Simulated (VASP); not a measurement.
A run of VASP 6.6.1 is set up as follows.

Contents of INCAR:

```
ALGO = Fast
EDIFF = 1E-6
ENCUT = 520
GGA = PS
ISIF = 2
ISMEAR = 0
LASPH = T
LCHARG = T
LELF = T
LREAL = F
LVHAR = T
LWAVE = F
NBANDS = 45
NELM = 80
PREC = Accurate
SIGMA = 0.1
```

KPOINTS

```
k-points
0
Gamma
  8 8 8
```

File POSCAR:

```
Tl2Pd
1.0
   -3.4329077068      3.4329077068      2.9207130552
    3.4329077068     -3.4329077068      2.9207130552
    3.4329077068      3.4329077068     -2.9207130552
Tl Pd
4 2
Direct
    0.6685526728      0.1685526728      0.8371053457
    0.1685526728      0.3314473272      0.5000000000
    0.3314473272      0.8314473272      0.1628946543
    0.8314473272      0.6685526728      0.5000000000
    0.2500000000      0.2500000000      0.0000000000
    0.7500000000      0.7500000000      0.0000000000
```

Potentials or basis: VASP PAW PBE potentials, release 64 (Tl_d, Pd).

Launch:

```console
$ cat potpaw_PBE.64/Tl_d/POTCAR potpaw_PBE.64/Pd/POTCAR > POTCAR
$ mpirun -np 1 vasp_std > vasp.out
```

**Question.** Estimate the largest force.

**Answer.** 0.008 eV/Å.

**Question.** Estimate the band gap on the k mesh.

**Answer.** Zero (band 36 reaches 8.33 eV, above the bottom of band 37 at 6.71 eV).

**Question.** What does it give for the pressure?

**Answer.** -3.7 GPa.

Forces on the atoms (eV/Å):
```
Tl  -0.005 -0.005  0.000
Tl   0.005 -0.005  0.000
Tl   0.005  0.005  0.000
Tl  -0.005  0.005  0.000
Pd   0.000  0.000  0.000
Pd   0.000  0.000  0.000
```

Caveat: the PAW data sets were made with another functional, which shifts forces and pressure a little; spin-orbit coupling is left out, which moves the levels of the heavy elements.

Cost: a run of the PBEsol single point behind this (6 atoms in its input) took 4.5 min of wall time on one MPI rank of Intel Xeon Platinum 8488C (Sapphire Rapids). The host was shared with other jobs, which can slow a run.
